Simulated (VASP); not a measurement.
## SrC2 under changes of volume

One of the cells (17.802 Å³/atom); the others are scaled copies at fixed shape and fractional positions:

```
Sr C
1.0
    -1.99777    1.99777    3.34540
     1.99777   -1.99777    3.34540
     1.99777    1.99777   -3.34540
Sr C
1 2
Cartesian
  0.0000 0.0000 0.0000
  0.0000 0.0000 3.9718
  0.0000 0.0000 2.7190
```

```yaml
Program: VASP 6.6.1
Functional: LDA
Potentials_or_basis: VASP PAW LDA potentials, release 64 (Sr_sv, C)
Cutoff: 520 eV
k_mesh: 8 × 8 × 8
Occupations: gaussian, width 0.02 eV
Spin: no spin polarisation
```

```tsv
volume (Å³/atom)	energy over the lowest point (meV/atom)	pressure (GPa)	gap on the mesh (eV)	largest force (eV/Å)
17.090	9.60	4.2	1.16	1.239
17.446	?	?	?	?
17.802	0.00	0.1	1.25	0.013
18.158	1.62	-1.7	1.30	0.543
18.514	6.99	-3.3	1.33	1.067
```

Q: What does the run at 17.446 Å³/atom give?

A: Energy over the lowest point 2.52 meV/atom; pressure 2.1 GPa; gap on the mesh 1.21 eV; largest force 0.608 eV/Å.

Worked out: A Birch-Murnaghan fit of order 2 (a polynomial in V^(-2/3)) to the other rows has its minimum at 17.83 Å³/atom with B0 = V·E''(V) = 92 GPa at fixed shape and positions, which overstates the stiffness. It gives 2.51 meV/atom at 17.446 Å³/atom, against the run's 2.52, and -dE/dV = 2.1 GPa, against 2.1. A straight line through the other rows of the gap, of slope 2.17 eV per unit of ln V, gives 1.21 eV, against the run's 1.21.

Energies are extrapolated to zero smearing.


A mesh can miss the band edges. Spin-orbit coupling on Sr is left out.

Cost: 5 timed runs behind this (LDA equation of state; inputs of 3 atoms) took 50 s to 2.1 min of wall time each (median 88 s), on one MPI rank of Intel Xeon Platinum 8259CL (Skylake/Cascade Lake). Launch command: `mpirun -np 1 vasp_std > vasp.out`. The hosts were shared with other jobs, which can slow a run.
